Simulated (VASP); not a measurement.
# Cs2RbInF6 (I-42m) in VASP: notebook, part 2 of 2

VASP 6.6.1. The steps go on from the part before.

**3. Single point, PBEsol (mode 13 (91.2 1/cm) frozen in, largest displacement +0.263 Å)**

File INCAR:

```
SYSTEM = Cs2RbInF6
PREC = Accurate
ENCUT = 520
EDIFF = 1E-6
ISMEAR = 0
SIGMA = 0.05
LREAL = .FALSE.
LASPH = .TRUE.
NELM = 80
ALGO = Normal
ISIF = 2
LWAVE = .FALSE.
LCHARG = .TRUE.
GGA = PS
LELF = .TRUE.
LVHAR = .TRUE.
NBANDS = 52
```

File KPOINTS:

```
regular mesh
0
G
  4 4 4
  0 0 0
```

File POSCAR:

```
Cs2RbInF6
1.0
    0.0000000000      4.7177140811      4.7177140811
    4.7177140811      0.0000000000      4.7177140811
    4.7177140811      4.7177140811      0.0000000000
Cs Rb In F
2 1 1 6
Direct
    0.7500000000      0.7500000000      0.7500000000
    0.2500000000      0.2500000000      0.2500000000
    0.5000000000      0.5000000000      0.5000000000
    0.0000000000      0.0000000000      0.0000000000
    0.7514299478      0.1929286980      0.2485700522
    0.2207493751      0.2207493751      0.7792506249
    0.1929286980      0.7514299478      0.8070713020
    0.2485700522      0.8070713020      0.1929286980
    0.8070713020      0.2485700522      0.7514299478
    0.7792506249      0.7792506249      0.2207493751
```

Potentials or basis: VASP PAW PBE potentials, release 64 (Cs_sv, Rb_sv, In_d, F).

Started as:

```console
> cat potpaw_PBE.64/Cs_sv/POTCAR potpaw_PBE.64/Rb_sv/POTCAR potpaw_PBE.64/In_d/POTCAR potpaw_PBE.64/F/POTCAR > POTCAR
> mpirun -np 1 vasp_std > vasp.out
```

OUTCAR:

```text
SYSTEM = Cs2RbInF6
   PREC = Accurate
   ENCUT = 520
   EDIFF = 1E-6
   ISMEAR = 0
   LREAL = .FALSE.
   LASPH = .TRUE.
   NELM = 80
   ISIF = 2
   GGA = PS

 ion  position               nearest neighbor table
   1  0.750  0.750  0.750-   3 4.09   3 4.09   3 4.09   3 4.09
   2  0.250  0.250  0.250-   3 4.09   3 4.09   3 4.09   3 4.09
   3  0.500  0.500  0.500-   6 2.63  10 2.63   7 2.65   8 2.65   9 2.65   5 2.65   1 4.09   2 4.09
                             2 4.09   2 4.09   2 4.09   1 4.09   1 4.09   1 4.09   4 4.72   4 4.72
   4  0.000  0.000  0.000-   6 2.08  10 2.08   7 2.10   8 2.10   9 2.10   5 2.10   3 4.72   3 4.72
                             3 4.72   3 4.72   3 4.72   3 4.72
   5  0.751  0.193  0.249-   4 2.10   3 2.65
   6  0.221  0.221  0.779-   4 2.08   3 2.63
   7  0.193  0.751  0.807-   4 2.10   3 2.65
   8  0.249  0.807  0.193-   4 2.10   3 2.65
   9  0.807  0.249  0.751-   4 2.10   3 2.65
  10  0.779  0.779  0.221-   4 2.08   3 2.63

  LATTYP: Found a face centered cubic cell.
 ALAT       =     9.4354281622

  Lattice vectors:

 A1 = (   0.0000000000,   4.7177140811,   4.7177140811)
 A2 = (   4.7177140811,   0.0000000000,   4.7177140811)
 A3 = (   4.7177140811,   4.7177140811,   0.0000000000)

Analysis of symmetry for initial positions (statically):
=====================================================================
 Subroutine PRICEL returns:
 Original cell was already a primitive cell.

 Routine SETGRP: Setting up the symmetry group for a
 face centered cubic supercell.

 Subroutine GETGRP returns: Found  8 space group operations
 (whereof  8 operations were pure point group operations)
 out of a pool of 48 trial point group operations.

The static configuration has the point symmetry D_2d.

Analysis of symmetry for dynamics (positions and initial velocities):
=====================================================================
 Subroutine PRICEL returns:
 Original cell was already a primitive cell.

 Routine SETGRP: Setting up the symmetry group for a
 face centered cubic supercell.

 Subroutine GETGRP returns: Found  8 space group operations
 (whereof  8 operations were pure point group operations)
 out of a pool of 48 trial point group operations.

The dynamic configuration has the point symmetry D_2d.

 Subroutine INISYM returns: Found  8 space group operations
 (whereof  8 operations are pure point group operations),
 and found     1 'primitive' translations

----------------------------------------------------------------------------------------

                                     Primitive cell

  volume of cell :     210.0027

  direct lattice vectors                    reciprocal lattice vectors
     0.000000000  4.717714081  4.717714081    -0.105983532  0.105983532  0.105983532
     4.717714081  0.000000000  4.717714081     0.105983532 -0.105983532  0.105983532
     4.717714081  4.717714081  0.000000000     0.105983532  0.105983532 -0.105983532

  length of vectors
     6.671855237  6.671855237  6.671855237     0.183568862  0.183568862  0.183568862

  position of ions in fractional coordinates (direct lattice)
     0.750000000  0.750000000  0.750000000
[... 62 lines left out ...]
 -0.250000  0.500000  0.250000      4.000000
  0.250000 -0.250000  0.500000      2.000000
   k-points           NKPTS =     13   k-points in BZ     NKDIM =     13   number of bands    NBANDS=     52
   number of dos      NEDOS =    301   number of ions     NIONS =     10
   total plane-waves  NPLWV = 125000
   dimension x,y,z NGX =    50 NGY =   50 NGZ =   50
   dimension x,y,z NGXF=   100 NGYF=  100 NGZF=  100
   ions per type =               2   1   1   6
   NGX,Y,Z   is equivalent  to a cutoff of  12.46, 12.46, 12.46 a.u.
   NGXF,Y,Z  is equivalent  to a cutoff of  24.92, 24.92, 24.92 a.u.
 SYSTEM =  Cs2RbInF6
   PREC   = accura    normal or accurate (medium, high low for compatibility)
   ISTART =      0    job   : 0-new  1-cont  2-samecut
   ICHARG =      2    charge: 1-file 2-atom 10-const
   ISPIN  =      1    spin polarized calculation?
   LNONCOLLINEAR =      F non collinear calculations
   LSORBIT =      F    spin-orbit coupling
   LASPH  =      T    aspherical Exc in radial PAW
   ENCUT  =  520.0 eV  38.22 Ry    6.18 a.u.  12.41 12.41 12.41*2*pi/ulx,y,z
   NELM   =     80;   NELMIN=  2; NELMDL= -5     # of ELM steps
   EDIFF  = 0.1E-05   stopping-criterion for ELM
   LREAL  =      F    real-space projection
   EDIFFG = 0.1E-04   stopping-criterion for IOM
   NSW    =      0    number of steps for IOM
   IBRION =     -1    ionic relax: 0-MD 1-quasi-New 2-CG
   NFREE  =      0    steps in history (QN), initial steepest desc. (CG)
   ISIF   =      2    stress and relaxation
   ISYM   =      2    0-nonsym 1-usesym 2-fastsym
   POTIM  = 0.5000    time-step for ionic-motion
   TEBEG  =    0.0;   TEEND  =   0.0 temperature during run
   PSTRESS=    0.0 pullay stress
   NELECT =      82.0000    total number of electrons
   NUPDOWN=      -1.0000    fix difference up-down
   EMIN   =  10.00;   EMAX   =-10.00  energy-range for DOS
   EFERMI =   0.00;   METHOD = LEGACY
   ISMEAR =     0;   SIGMA  =   0.05  broadening in eV -4-tet -1-fermi 0-gaus
   EFERMI_NEDOS =   21; number of points for ismear=-14 and -15
   IALGO  =     38    algorithm
   IMIX   =      4    mixing-type and parameters
     AMIX     =   0.40;   BMIX     =  1.00
     AMIX_MAG =   1.60;   BMIX_MAG =  1.00
  volume/ion in A,a.u.               =      21.00       141.72
  Fermi-wavevector in a.u.,A,eV,Ry     =   1.196569  2.261188 19.480521  1.431778
  Thomas-Fermi vector in A             =   2.332506
   LORBIT       =      0    0 simple, 1 ext, 2 COOP (PROOUT), +10 PAW based schemes
   GGA     = PS    functional components
   LHFCALC =     F    Hartree Fock is set to
   AEXX    =    0.0000 exact exchange contribution
   IVDW    =     0    specifies the selected vdW correction
   LEPSILON=     F    determine dielectric tensor
   LRPA    =     F    only Hartree local field effects (RPA)
 non-spin polarized calculation
 Gauss-broadening in eV      SIGMA  =   0.05
  energy-cutoff  :      520.00
  volume of cell :      210.00
 maximum number of plane-waves:      5680
 NGX is ok and might be reduce to    50
   NGX = 25   NGY = 25   NGZ = 25

 number of electron      82.0000026 magnetization

 Free energy of the ion-electron system (eV)
  ---------------------------------------------------
  ext. energy  EPLUGINS =         0.00000000
  ---------------------------------------------------
  free energy    TOTEN  =       -44.89322413 eV

  energy without entropy =      -44.89322413  energy(sigma->0) =      -44.89322413

 E-fermi :  -1.5478     XC(G=0):  -8.8437

 val. band max:       -1.7851181744   @ k =   0.5000   0.0000   0.0000
 cond. band min:       3.5458048249   @ k =   0.0000   0.0000   0.0000
 fundamental gap:      5.3309229994
 Fermi energy:        -1.5478248459

 k-point     1 :       0.0000    0.0000    0.0000
  band No.  band energies     occupation
      1     -23.9453      2.00000
      2     -21.3564      2.00000
      3     -21.1601      2.00000
      4     -21.0873      2.00000
      5     -21.0825      2.00000
      6     -21.0825      2.00000
[... 704 lines left out ...]
     51       8.1208      0.00000
     52       8.3997      0.00000

------------------------ aborting loop because EDIFF is reached ----------------------------------------

  FORCE on cell =-STRESS in cart. coord.  units (eV):
  Direction    XX          YY          ZZ          XY          YZ          ZX
  --------------------------------------------------------------------------------------
  -------------------------------------------------------------------------------------
  Total       -0.4803009     -0.4803009      0.2554313      0.0000000      0.0000000      0.0000000
  in kB       -3.6643681     -3.6643681      1.9487668      0.0000000      0.0000000      0.0000000
  external PRESSURE =      -1.7933231 kB  Pullay stress =       0.0000000 kB

 VOLUME and BASIS-vectors are now :
 -----------------------------------------------------------------------------
  energy-cutoff  :      520.00
  volume of cell :      210.00
      direct lattice vectors                 reciprocal lattice vectors
     0.000000000  4.717714081  4.717714081    -0.105983532  0.105983532  0.105983532
     4.717714081  0.000000000  4.717714081     0.105983532 -0.105983532  0.105983532
     4.717714081  4.717714081  0.000000000     0.105983532  0.105983532 -0.105983532

 POSITION                                       TOTAL-FORCE (eV/Angst)
 -----------------------------------------------------------------------------------
      7.07657      7.07657      7.07657         0.000000     -0.000000      0.000000
      2.35886      2.35886      2.35886         0.000000      0.000000      0.000000
      4.71771      4.71771      4.71771         0.000000      0.000000      0.000000
      0.00000      0.00000      0.00000         0.000000      0.000000      0.000000
      2.08286      4.71771      4.45521        -0.071184      0.000000      0.196819
      4.71771      4.71771      2.08286         0.000000      0.000000      0.046456
      7.35256      4.71771      4.45521         0.071184      0.000000      0.196819
      4.71771      2.08286      4.98021         0.000000     -0.071184     -0.196819
      4.71771      7.35256      4.98021         0.000000      0.071184     -0.196819
      4.71771      4.71771      7.35256         0.000000      0.000000     -0.046456
 -----------------------------------------------------------------------------------
    total drift:                               -0.000001      0.000001     -0.000000

  FREE ENERGIE OF THE ION-ELECTRON SYSTEM (eV)
  ---------------------------------------------------
  free  energy   TOTEN  =       -44.8932241312 eV

  energy  without entropy=      -44.8932241312  energy(sigma->0) =      -44.89322413
```

Run time: 6.6 min. Hardware: 1 thread of Oxide Virtual Turin-like, shared host; peak memory 0.38 GiB.

Results:

| Item | Value |
| --- | --- |
| Free energy | -44.8932 eV |
| Pressure | -0.2 GPa |
| Largest force | 0.209 eV/Å |
| Band gap on the k mesh | 5.33 eV, indirect (least direct gap 5.41 eV) |

Forces in eV/Å, atoms in the order of the input:
```
Cs   0.000  0.000  0.000
Cs   0.000  0.000  0.000
Rb   0.000  0.000  0.000
In   0.000  0.000  0.000
F   -0.071  0.000  0.197
F    0.000  0.000  0.046
F    0.071  0.000  0.197
F    0.000 -0.071 -0.197
F    0.000  0.071 -0.197
F    0.000  0.000 -0.046
```

Stress tensor (GPa, compression positive):
```
-0.37  0.00  0.00
 0.00 -0.37  0.00
 0.00  0.00  0.19
```

Caveat: the cell differs from its parent crystal (mode 13 (91.2 1/cm) frozen in, largest displacement +0.263 Å); the PAW data sets were made with another functional, which shifts forces and pressure a little; spin-orbit coupling is left out, which moves the levels of the heavy elements.

**4. Single point, PBEsol (mode 13 (91.2 1/cm) frozen in, largest displacement +0.188 Å)**

File INCAR:

```
SYSTEM = Cs2RbInF6
ALGO     = Normal         ! electronic algorithm
EDIFF    = 1E-6           ! SCF threshold, eV
ENCUT    = 520            ! plane-wave cutoff, eV
GGA      = PS             ! functional
ISIF     = 2              ! what is computed and relaxed
ISMEAR   = 0              ! smearing method
LASPH    = .True.         ! aspherical terms in the spheres
LCHARG   = .True.         ! write CHGCAR
LELF     = .True.         ! ELF
LREAL    = .False.        ! projectors in reciprocal space
LVHAR    = .True.       
LWAVE    = .False.        ! write WAVECAR
NBANDS   = 52             ! bands
NELM     = 80             ! most SCF steps
PREC     = Accurate       ! precision mode
SIGMA    = 0.05           ! smearing width, eV
```

File KPOINTS:

```
k-points
0
Gamma
  4 4 4
  0 0 0
```

File POSCAR:

```
Cs2RbInF6
1.0
    0.0000000000      4.7177140811      4.7177140811
    4.7177140811      0.0000000000      4.7177140811
    4.7177140811      4.7177140811      0.0000000000
Cs Rb In F
2 1 1 6
Direct
    0.7500000000      0.7500000000      0.7500000000
    0.2500000000      0.2500000000      0.2500000000
    0.5000000000      0.5000000000      0.5000000000
    0.0000000000      0.0000000000      0.0000000000
    0.7593787127      0.2008774629      0.2406212873
    0.2207493751      0.2207493751      0.7792506249
    0.2008774629      0.7593787127      0.7991225371
    0.2406212873      0.7991225371      0.2008774629
    0.7991225371      0.2406212873      0.7593787127
    0.7792506249      0.7792506249      0.2207493751
```

Potentials or basis: VASP PAW PBE potentials, release 64 (Cs_sv, Rb_sv, In_d, F).

Started as:

```console
> cat potpaw_PBE.64/Cs_sv/POTCAR potpaw_PBE.64/Rb_sv/POTCAR potpaw_PBE.64/In_d/POTCAR potpaw_PBE.64/F/POTCAR > POTCAR
> mpirun -np 1 vasp_std > vasp.out
```

OUTCAR:

```text
SYSTEM = Cs2RbInF6
   EDIFF = 1E-6
   ENCUT = 520
   GGA = PS
   ISIF = 2
   ISMEAR = 0
   LASPH = .True.
   LREAL = .False.
   NELM = 80
   PREC = Accurate

 ion  position               nearest neighbor table
   1  0.750  0.750  0.750-   3 4.09   3 4.09   3 4.09   3 4.09
   2  0.250  0.250  0.250-   3 4.09   3 4.09   3 4.09   3 4.09
   3  0.500  0.500  0.500-   6 2.63  10 2.63   7 2.64   8 2.64   9 2.64   5 2.64   1 4.09   2 4.09
[... 926 lines left out ...]
  Total       -0.2120607     -0.2120607      0.1963188      0.0000000      0.0000000      0.0000000
  in kB       -1.6178788     -1.6178788      1.4977786      0.0000000      0.0000000      0.0000000
  external PRESSURE =      -0.5793264 kB  Pullay stress =       0.0000000 kB

 VOLUME and BASIS-vectors are now :
 -----------------------------------------------------------------------------
  energy-cutoff  :      520.00
  volume of cell :      210.00
      direct lattice vectors                 reciprocal lattice vectors
     0.000000000  4.717714081  4.717714081    -0.105983532  0.105983532  0.105983532
     4.717714081  0.000000000  4.717714081     0.105983532 -0.105983532  0.105983532
     4.717714081  4.717714081  0.000000000     0.105983532  0.105983532 -0.105983532

 POSITION                                       TOTAL-FORCE (eV/Angst)
 -----------------------------------------------------------------------------------
      7.07657      7.07657      7.07657        -0.000000      0.000000      0.000000
      2.35886      2.35886      2.35886        -0.000000      0.000000      0.000000
      4.71771      4.71771      4.71771        -0.000000      0.000000      0.000000
      0.00000      0.00000      0.00000        -0.000000      0.000000      0.000000
      2.08286      4.71771      4.53021        -0.011456      0.000000      0.123379
      4.71771      4.71771      2.08286        -0.000000      0.000000      0.052257
      7.35256      4.71771      4.53021         0.011456      0.000000      0.123379
      4.71771      2.08286      4.90521        -0.000000     -0.011456     -0.123379
      4.71771      7.35256      4.90521        -0.000000      0.011456     -0.123379
      4.71771      4.71771      7.35256        -0.000000      0.000000     -0.052257
 -----------------------------------------------------------------------------------
    total drift:                               -0.000002      0.000002      0.000000

  FREE ENERGIE OF THE ION-ELECTRON SYSTEM (eV)
  ---------------------------------------------------
  free  energy   TOTEN  =       -44.9409048151 eV

  energy  without entropy=      -44.9409048151  energy(sigma->0) =      -44.94090482
```

OSZICAR:

```text
N       E                     dE             d eps       ncg     rms          rms(c)
DAV:   1     0.867011938666E+03    0.86701E+03   -0.39051E+04  1352   0.157E+03
DAV:   2     0.556802419485E+02   -0.81133E+03   -0.76878E+03  1652   0.400E+02
DAV:   3    -0.448084329986E+02   -0.10049E+03   -0.99430E+02  1420   0.156E+02
DAV:   4    -0.500141327995E+02   -0.52057E+01   -0.51684E+01  1924   0.367E+01
DAV:   5    -0.501911800842E+02   -0.17705E+00   -0.17692E+00  2016   0.576E+00    0.146E+01
DAV:   6    -0.449456275058E+02    0.52456E+01   -0.19537E+01  2048   0.379E+01    0.947E+00
DAV:   7    -0.450221418931E+02   -0.76514E-01   -0.31571E+00  1548   0.723E+00    0.400E+00
DAV:   8    -0.449541683291E+02    0.67974E-01   -0.21679E-01  1776   0.274E+00    0.175E+00
DAV:   9    -0.449373532297E+02    0.16815E-01   -0.70402E-02  1852   0.191E+00    0.226E-01
DAV:  10    -0.449400941894E+02   -0.27410E-02   -0.10869E-02  2032   0.564E-01    0.136E-01
DAV:  11    -0.449408321742E+02   -0.73798E-03   -0.11316E-03  1848   0.189E-01    0.328E-02
DAV:  12    -0.449408930426E+02   -0.60868E-04   -0.12122E-04  1776   0.550E-02    0.176E-02
DAV:  13    -0.449409040152E+02   -0.10973E-04   -0.15807E-05  1648   0.244E-02    0.105E-02
DAV:  14    -0.449409048151E+02   -0.79994E-06   -0.23202E-06  1384   0.834E-03
   1 F= -.44940905E+02 E0= -.44940905E+02  d E =-.119027E-17
```

Wall time 4.4 min (1 thread of Oxide Virtual Turin-like, shared host); peak memory 0.39 GiB.

Results:

```
Free energy            : -44.9409 eV
Pressure               : -0.1 GPa
Largest force          : 0.124 eV/Å
Band gap on the k mesh : 5.38 eV, indirect (least direct gap 5.51 eV)
```

Forces on the atoms (eV/Å):
```
Cs   0.000  0.000  0.000
Cs   0.000  0.000  0.000
Rb   0.000  0.000  0.000
In   0.000  0.000  0.000
F   -0.011  0.000  0.123
F    0.000  0.000  0.052
F    0.011  0.000  0.123
F    0.000 -0.011 -0.123
F    0.000  0.011 -0.123
F    0.000  0.000 -0.052
```

Levels at points of the mesh, in eV from the valence-band top:
```
           k point  band 37  band 38  band 39  band 40  band 41  band 42  band 43  band 44  band 45  band 46
(0.00, 0.00, 0.00)    -0.38    -0.38    -0.23    -0.13    -0.13     5.38     7.85     7.86     8.33     8.33
(0.50, 0.00, 0.00)    -0.27    -0.21    -0.19    -0.06     0.00     6.61     7.97     8.82     8.83     9.16
(0.50, 0.50, 0.00)    -0.45    -0.41    -0.24    -0.24    -0.21     6.56     7.97     8.52     8.55     8.68
(0.00, 0.50, 0.50)    -0.42    -0.38    -0.37    -0.25    -0.14     6.54     7.91     8.53     8.58     8.63
```

Caveat: the cell differs from its parent crystal (mode 13 (91.2 1/cm) frozen in, largest displacement +0.188 Å); the PAW data sets were made with another functional, which shifts forces and pressure a little; spin-orbit coupling is left out, which moves the levels of the heavy elements. A k mesh can miss the band edges.
